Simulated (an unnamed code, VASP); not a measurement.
# TiO2 (Rutile) in two plane-wave programs

Aim: how closely do two programs agree when they are given the same cell, functional and k mesh? The two relaxations start from unlike cells of this crystal (the structure described is the unnamed code's start), so only their ends are compared.

Program: the unnamed code. Level of theory: plane waves, with VASP 6.6.1 beside it; r2SCAN, DFT+U. Results are calculated unless marked as measured.

**1. Set-up**

It takes space group P4_2/mnm (No. 136, tetragonal). The conventional cell has a = 4.592 Å, b = 4.592 Å, c = 2.957 Å, α = 90.00°, β = 90.00°, γ = 90.00°. Nearest to Ti lie 6 O at 1.95 to 1.98 Å. Nearest to O lie 3 Ti at 1.95 to 1.98 Å. Farther neighbours and most contacts between anions are not listed.

**2. The unnamed code: relaxation of cell and atoms, r2SCAN, DFT+U**

The unnamed code runs on its default PAW (the set named soft_2) files.

The relaxed volume is the usual yardstick between codes: in a stiff, nearly cubic crystal its relative difference is about their pressure difference at one cell divided by the bulk modulus.

Contents of input.yaml:

```yaml
crystal:
  lattice:
    - [4.5922, 0.0, 0.0]
    - [0.0, 4.5922, 0.0]
    - [0.0, 0.0, 2.9574]
  atoms:
    - { symbol: Ti, position: [0.0, 0.0, 0.0] }
    - { symbol: Ti, position: [0.5, 0.5, 0.5] }
    - { symbol: O, position: [0.30496, 0.30496, 0.0] }
    - { symbol: O, position: [0.19504, 0.80496, 0.5] }
    - { symbol: O, position: [0.69504, 0.69504, 0.0] }
    - { symbol: O, position: [0.80496, 0.19504, 0.5] }
kpoints:
  mp_grid: { grid: [6, 6, 9] }
scf:
  occupations: { method: fermi_dirac, width: 0.05 }
hamiltonian:
  xc: r2scan
  pseudopotentials: { kind: paw }
  hubbard:
    projectors: ortho-atomic
    sites: [{ species: Ti, l: d, u_eff: 1.5 }]
output:
  forces: true
  stress: true
relax:
  f_tol: 0.01
  max_steps: 60
  cell: {}
```

On the command line:

```bash
dft run input.yaml --threads 4 --pin off --max-ram 8192MiB --backend cpu --events-out ev --progress --plain --runs-dir out
```

Numbers of over 12 decimals in the logs are rounded to 6 here.

Log:

```text
Engine: dft, x86_64-unknown-linux-gnu
Pseudopotentials: kind: paw
Pseudopotential: Ti, paw, valence charge 12, recommended cutoff 500 eV (meta_gga), Ti.paw
Pseudopotential: O, paw, valence charge 6, recommended cutoff 500 eV (meta_gga), O.paw
Functional definition: r2SCAN
  parameter k0 = 0.174
  parameter k1 = 0.065
  parameter a1 = 4.9479
  exchange = r2scan_x(k0 = k0, k1 = k1, a1 = a1)
  correlation = r2scan_c
Crystal: 6 atoms, lattice volume = 62.367 Å³
Basis set: ecut = 500 eV, 1559 PW (Γ), exchange–correlation on 144×144×96 points (64 copies of the dense FFT grid, shifted against one another)
Bands: 30, of which v1, the nominal top of the filled ones, is band 24 counted from 1 (23 counted from 0)
Symmetry: 16 space group operations
Space group: P42/mnm (ITA 136), of the structure as read, at distance tolerance 4.0e-5 Å
k-points: 50 of 324
Non-local potential: Ti, projectors of the file, l = 0: 3, l = 1: 2, l = 2: 3, l = 3: 1
Non-local potential: O, projectors of the file, l = 0: 2, l = 1: 2, l = 2: 1
PAW form: soft (Blöchl's): semilocal exchange-correlation on the pseudo side does not see the compensation charge
PAW frozen core: Ti, regenerated for the run's functional (the file was generated under x = pbe(κ = 0.804, μ = 0.219515), c = pbe(β = 0.066725))
PAW frozen core: O, regenerated for the run's functional (the file was generated under x = pbe(κ = 0.804, μ = 0.219515), c = pbe(β = 0.066725))
PAW one-centre angular grid: Ti, 590 points (default); XC on 160 Gauss nodes
PAW one-centre angular grid: O, 302 points (default); XC on 160 Gauss nodes
Initial density: superposition of atomic densities (chi_scale 0.1, normalization cell, long waves of neutral atoms under a Hubbard term (reshape's long-wave potential 0.00 eV rms, cloud 2.26 Å wide))
Initial wavefunctions: pseudopotential atomic-orbital guess
Functional: x = r2scan, c = r2scan; τ floored in thin density (d = 2e-4 eV/Å³)
SCF iter   1: F=—  HF=-7290.311839 eV  |F-HF|=—  |Δ(HF+E_count)|=         —  Δρ=9.29e-2  dr2=5.54e0  dr2_τ=8.80e-1  ethr=3.10e-3  ⟨swp⟩=5.4  Hψ=6028  notcnv=0
preconditioner: auto → Resta (q_TF=auto, 2.612 Å⁻¹)  ε∞=6.8  [insulator: Δε(μ)=3.313 eV  Ē_g=11.073 eV  σ=0.050 eV  W_gap=1.00  n_scr=18 (ndim 8)  ℏωp=26.6 eV  f_vac=0.000  D(μ)=0.00/eV (n_scr^D=0)  ε∞_Penn≈6.8]
SCF iter   2: F=—  HF=-7289.979381 eV  |F-HF|=—  |Δ(HF+E_count)|=   3.32e-1  Δρ=4.79e-2  dr2=7.97e-1  dr2_τ=3.01e-1  ethr=3.10e-3  ⟨swp⟩=2.8  Hψ=3044  notcnv=0  defer=76
SCF iter   3: F=—  HF=-7290.053544 eV  |F-HF|=—  |Δ(HF+E_count)|=   7.42e-2  Δρ=2.49e-2  dr2=2.88e-1  dr2_τ=1.61e-2  ethr=1.66e-3  ⟨swp⟩=2.0  Hψ=2233  notcnv=0  defer=76
SCF iter   4: F=—  HF=-7290.104160 eV  |F-HF|=—  |Δ(HF+E_count)|=   5.06e-2  Δρ=1.03e-2  dr2=5.33e-2  dr2_τ=3.59e-3  ethr=6.00e-4  ⟨swp⟩=2.4  Hψ=2286  notcnv=0  defer=76
SCF iter   5: F=—  HF=-7290.110310 eV  |F-HF|=—  |Δ(HF+E_count)|=   6.15e-3  Δρ=2.47e-3  dr2=4.16e-3  dr2_τ=2.15e-4  ethr=1.11e-4  ⟨swp⟩=2.3  Hψ=2275  notcnv=0  defer=76
SCF iter   6: F=—  HF=-7290.110400 eV  |F-HF|=—  |Δ(HF+E_count)|=   9.03e-5  Δρ=4.35e-4  dr2=1.49e-4  dr2_τ=6.76e-6  ethr=8.68e-6  ⟨swp⟩=2.2  Hψ=2146  notcnv=0  defer=76
SCF iter   7: F=—  HF=-7290.110401 eV  |F-HF|=—  |Δ(HF+E_count)|=   7.53e-7  Δρ=6.75e-5  dr2=3.24e-6  dr2_τ=9.80e-8  ethr=3.10e-7  ⟨swp⟩=2.0  Hψ=2218  notcnv=0  defer=76
SCF iter   8: F=—  HF=-7290.110402 eV  |F-HF|=—  |Δ(HF+E_count)|=   8.30e-7  Δρ=2.02e-5  dr2=2.43e-7  dr2_τ=1.97e-8  ethr=6.74e-9  ⟨swp⟩=2.2  Hψ=2540  notcnv=0  defer=74
SCF iter   9: F=-7290.110402 eV  HF=-7290.110402 eV  |F-HF|=1.57e-9  |Δ(HF+E_count)|=  2.55e-10  Δρ=2.86e-6  dr2=5.39e-9  dr2_τ=4.65e-10  ethr=2.08e-10  ⟨swp⟩=4.2  Hψ=4779  notcnv=0
SCF 1 converged in 9 iterations: F = -7290.110402 eV  dr2 = 5.39e-9
  greatest PAW one-centre occupation: 1.000 electrons in one spin orbital (limit 2), on the Ti atom at site 1 (counted from 0), in its partial waves of l = 0
relax step   1: F+E_penalty+E_count = -7290.11040161 eV  Δ(F+E_penalty+E_count) = +0.000e0 eV  max|allowed force component| = 3.688e-2 eV/Å  Δτ_max = 0.0000 Å  P = +1.593 GPa  Ω = 62.367 Å³  (9 SCF iters, dr2 threshold 1.00e-7 eV, accepted)
[...]
relax step   2: F+E_penalty+E_count = -7290.11220169 eV  Δ(F+E_penalty+E_count) = -1.800e-3 eV  max|allowed force component| = 2.717e-2 eV/Å  Δτ_max = 0.0005 Å  P = +0.417 GPa  Ω = 62.643 Å³  energy of the carried Pulay correction = -1.809e-4 eV  (5 SCF iters, dr2 threshold 6.00e-7 eV, accepted)
[...]
relax step   3: F+E_penalty+E_count = -7290.11235336 eV  Δ(F+E_penalty+E_count) = -1.517e-4 eV  max|allowed force component| = 6.618e-3 eV/Å  Δτ_max = 0.0010 Å  P = -0.034 GPa  Ω = 62.742 Å³  energy of the carried Pulay correction = -2.459e-4 eV  (4 SCF iters, dr2 threshold 6.00e-7 eV, accepted)
[...]
relax step   4: F+E_penalty+E_count = -7290.11237912 eV  Δ(F+E_penalty+E_count) = -2.576e-5 eV  max|allowed force component| = 3.832e-3 eV/Å  Δτ_max = 0.0002 Å  P = -0.038 GPa  Ω = 62.736 Å³  energy of the carried Pulay correction = -2.417e-4 eV  (5 SCF iters, dr2 threshold 2.27e-8 eV, accepted)
[...]
relax step   5: F+E_penalty+E_count = -7290.11239543 eV  Δ(F+E_penalty+E_count) = -1.631e-5 eV  max|allowed force component| = 1.493e-3 eV/Å  Δτ_max = 0.0004 Å  P = -0.000 GPa  Ω = 62.720 Å³  energy of the carried Pulay correction = -2.312e-4 eV  (5 SCF iters, dr2 threshold 7.56e-9 eV, accepted)
[...]
relax step   6: F+E_penalty+E_count = -7290.11261834 eV  Δ(F+E_penalty+E_count) = -2.229e-4 eV  max|allowed force component| = 1.517e-3 eV/Å  Δτ_max = 0.0000 Å  P = -0.003 GPa  Ω = 62.720 Å³  stress off target by 1.34e-2 GPa  SCF on the basis re-selected at this cell (its energy is not comparable with the rows above)  (4 SCF iters)
basis re-selected at this cell: Δ(F+E_penalty+E_count) = -2.229e-4 eV, ΔP = -0.003 GPa vs the last step (what re-selecting the basis moved, of the pressure what is left beyond the Pulay correction that the steps carried, after the strain that the cell walked since its last selection, with what the two solves' SCF thresholds leave and, on support functions, any second-order correction that the steps lacked; it is no m [...]
SCF converged after 4 iterations
Free energy (F): -7290.112618 eV
Harris-Foulkes:  -7290.112618 eV  (|F-HF|=5.46e-12)
Internal energy: -7290.112618 eV  (E = F + TS)
E sigma→0 (E₀):  -7290.112618 eV
Fermi energy:    10.035981 eV
--- Per-component energies (eV) ---
  E_band       = -444.324682
  E_kinetic    = 1250.581017
  E_local      = -3080.981312  (includes V_loc(G=0)·N_el)
  E_nonlocal   = 190.666140
  E_hartree    = 1169.185148
  E_xc         = -483.113790
  E_vxc        = -693.461926  (∫ρ·V_xc dr)
  E_hubbard    = 2.431792  (on-site DFT+U / exact-exchange correction)
  E_vhub       = 1.674865  (the Hubbard potential's part of the band-sum identity)
  E_paw        = -2746.685228  (= ΣΔE_a)
  E_vpaw       = -496.764708  (= ΣTr[D̂ρ^β])
  E_aug_tail   = 0.004769  (compensation charges beyond the density's cutoff)
  E_vtau       = 45.586125  (kinetic-family band-sum trace: ∫τ·v_τ [+ j·A + Jᵃ·Aᵃ] dr)
  E_ewald      = -3591.566475
  E_core_change = -0.634678  (= ΣΔE_core)
  E_smearing   = -0.000000  (= −TS)
  E_closure    = -0.000000  (closes the sum)
  Σ components = -7290.112618   (vs F -7290.112618, Δ=0.00e0)
--- Forces (eV/Å), atoms counted from 1 ---
  atom   1  Ti    -0.00000000    -0.00000000     0.00000000
  atom   2  Ti     0.00000000     0.00000000     0.00000000
  atom   3  O      0.00151727     0.00151727     0.00000000
  atom   4  O     -0.00151727     0.00151727     0.00000000
  atom   5  O     -0.00151727    -0.00151727     0.00000000
  atom   6  O      0.00151727    -0.00151727     0.00000000
  max |Σ_I F_I| component: 1.73e-18 eV/Å
--- Stress (GPa, compression-positive) ---
       -0.011764       0.000000       0.000000
        0.000000      -0.011764       0.000000
        0.000000       0.000000       0.013429
  P = ⅓ Tr σ = -0.0034 GPa (-0.034 kbar)
Occupation matrices written to <dir>
--- Relaxed structure (5 steps of the walk, 5 accepted, 1 SCFs on fresh bases) ---
  F+E_penalty+E_count = -7290.11261834 eV   max|allowed force component| = 1.517e-3 eV/Å   (the final SCF, on the basis selected at the relaxed cell)
  cell:  # Å, volume = 62.7199 Å³
    - [4.597053, 0, 0.0]
    - [0, 4.597053, 0.0]
    - [0.0, 0.0, 2.967880]
  atoms:
    - { symbol: Ti, position: [0, 0, 0.0] }
    - { symbol: Ti, position: [0.5, 0.5, 0.5] }
    - { symbol: O, position: [0.304789, 0.304789, 0.0] }
    - { symbol: O, position: [0.195211, 0.804789, 0.5] }
    - { symbol: O, position: [0.695211, 0.695211, 0.0] }
    - { symbol: O, position: [0.804789, 0.195211, 0.5] }
```

Wall time 24 s (4 threads of Intel Xeon at 2.70GHz, shared host); peak memory 0.69 GiB.

(Part 1 of 2 ends here.)

[Lines on the potential files, build, host, timing and source positions are cut from VASP's logs without a mark.]

[Logs are printed without paths, hosts, clocks, repeated set-up lines and the standing remarks that a program may print on its own settings, such as how far it seeks lower states.]

[Hosts, paths, dates, database ids (printed as entryN), source tags and the programs' standing remarks are cut or masked in the printed files.]

[VASP runs that did not converge can be left out without a line of their own.]
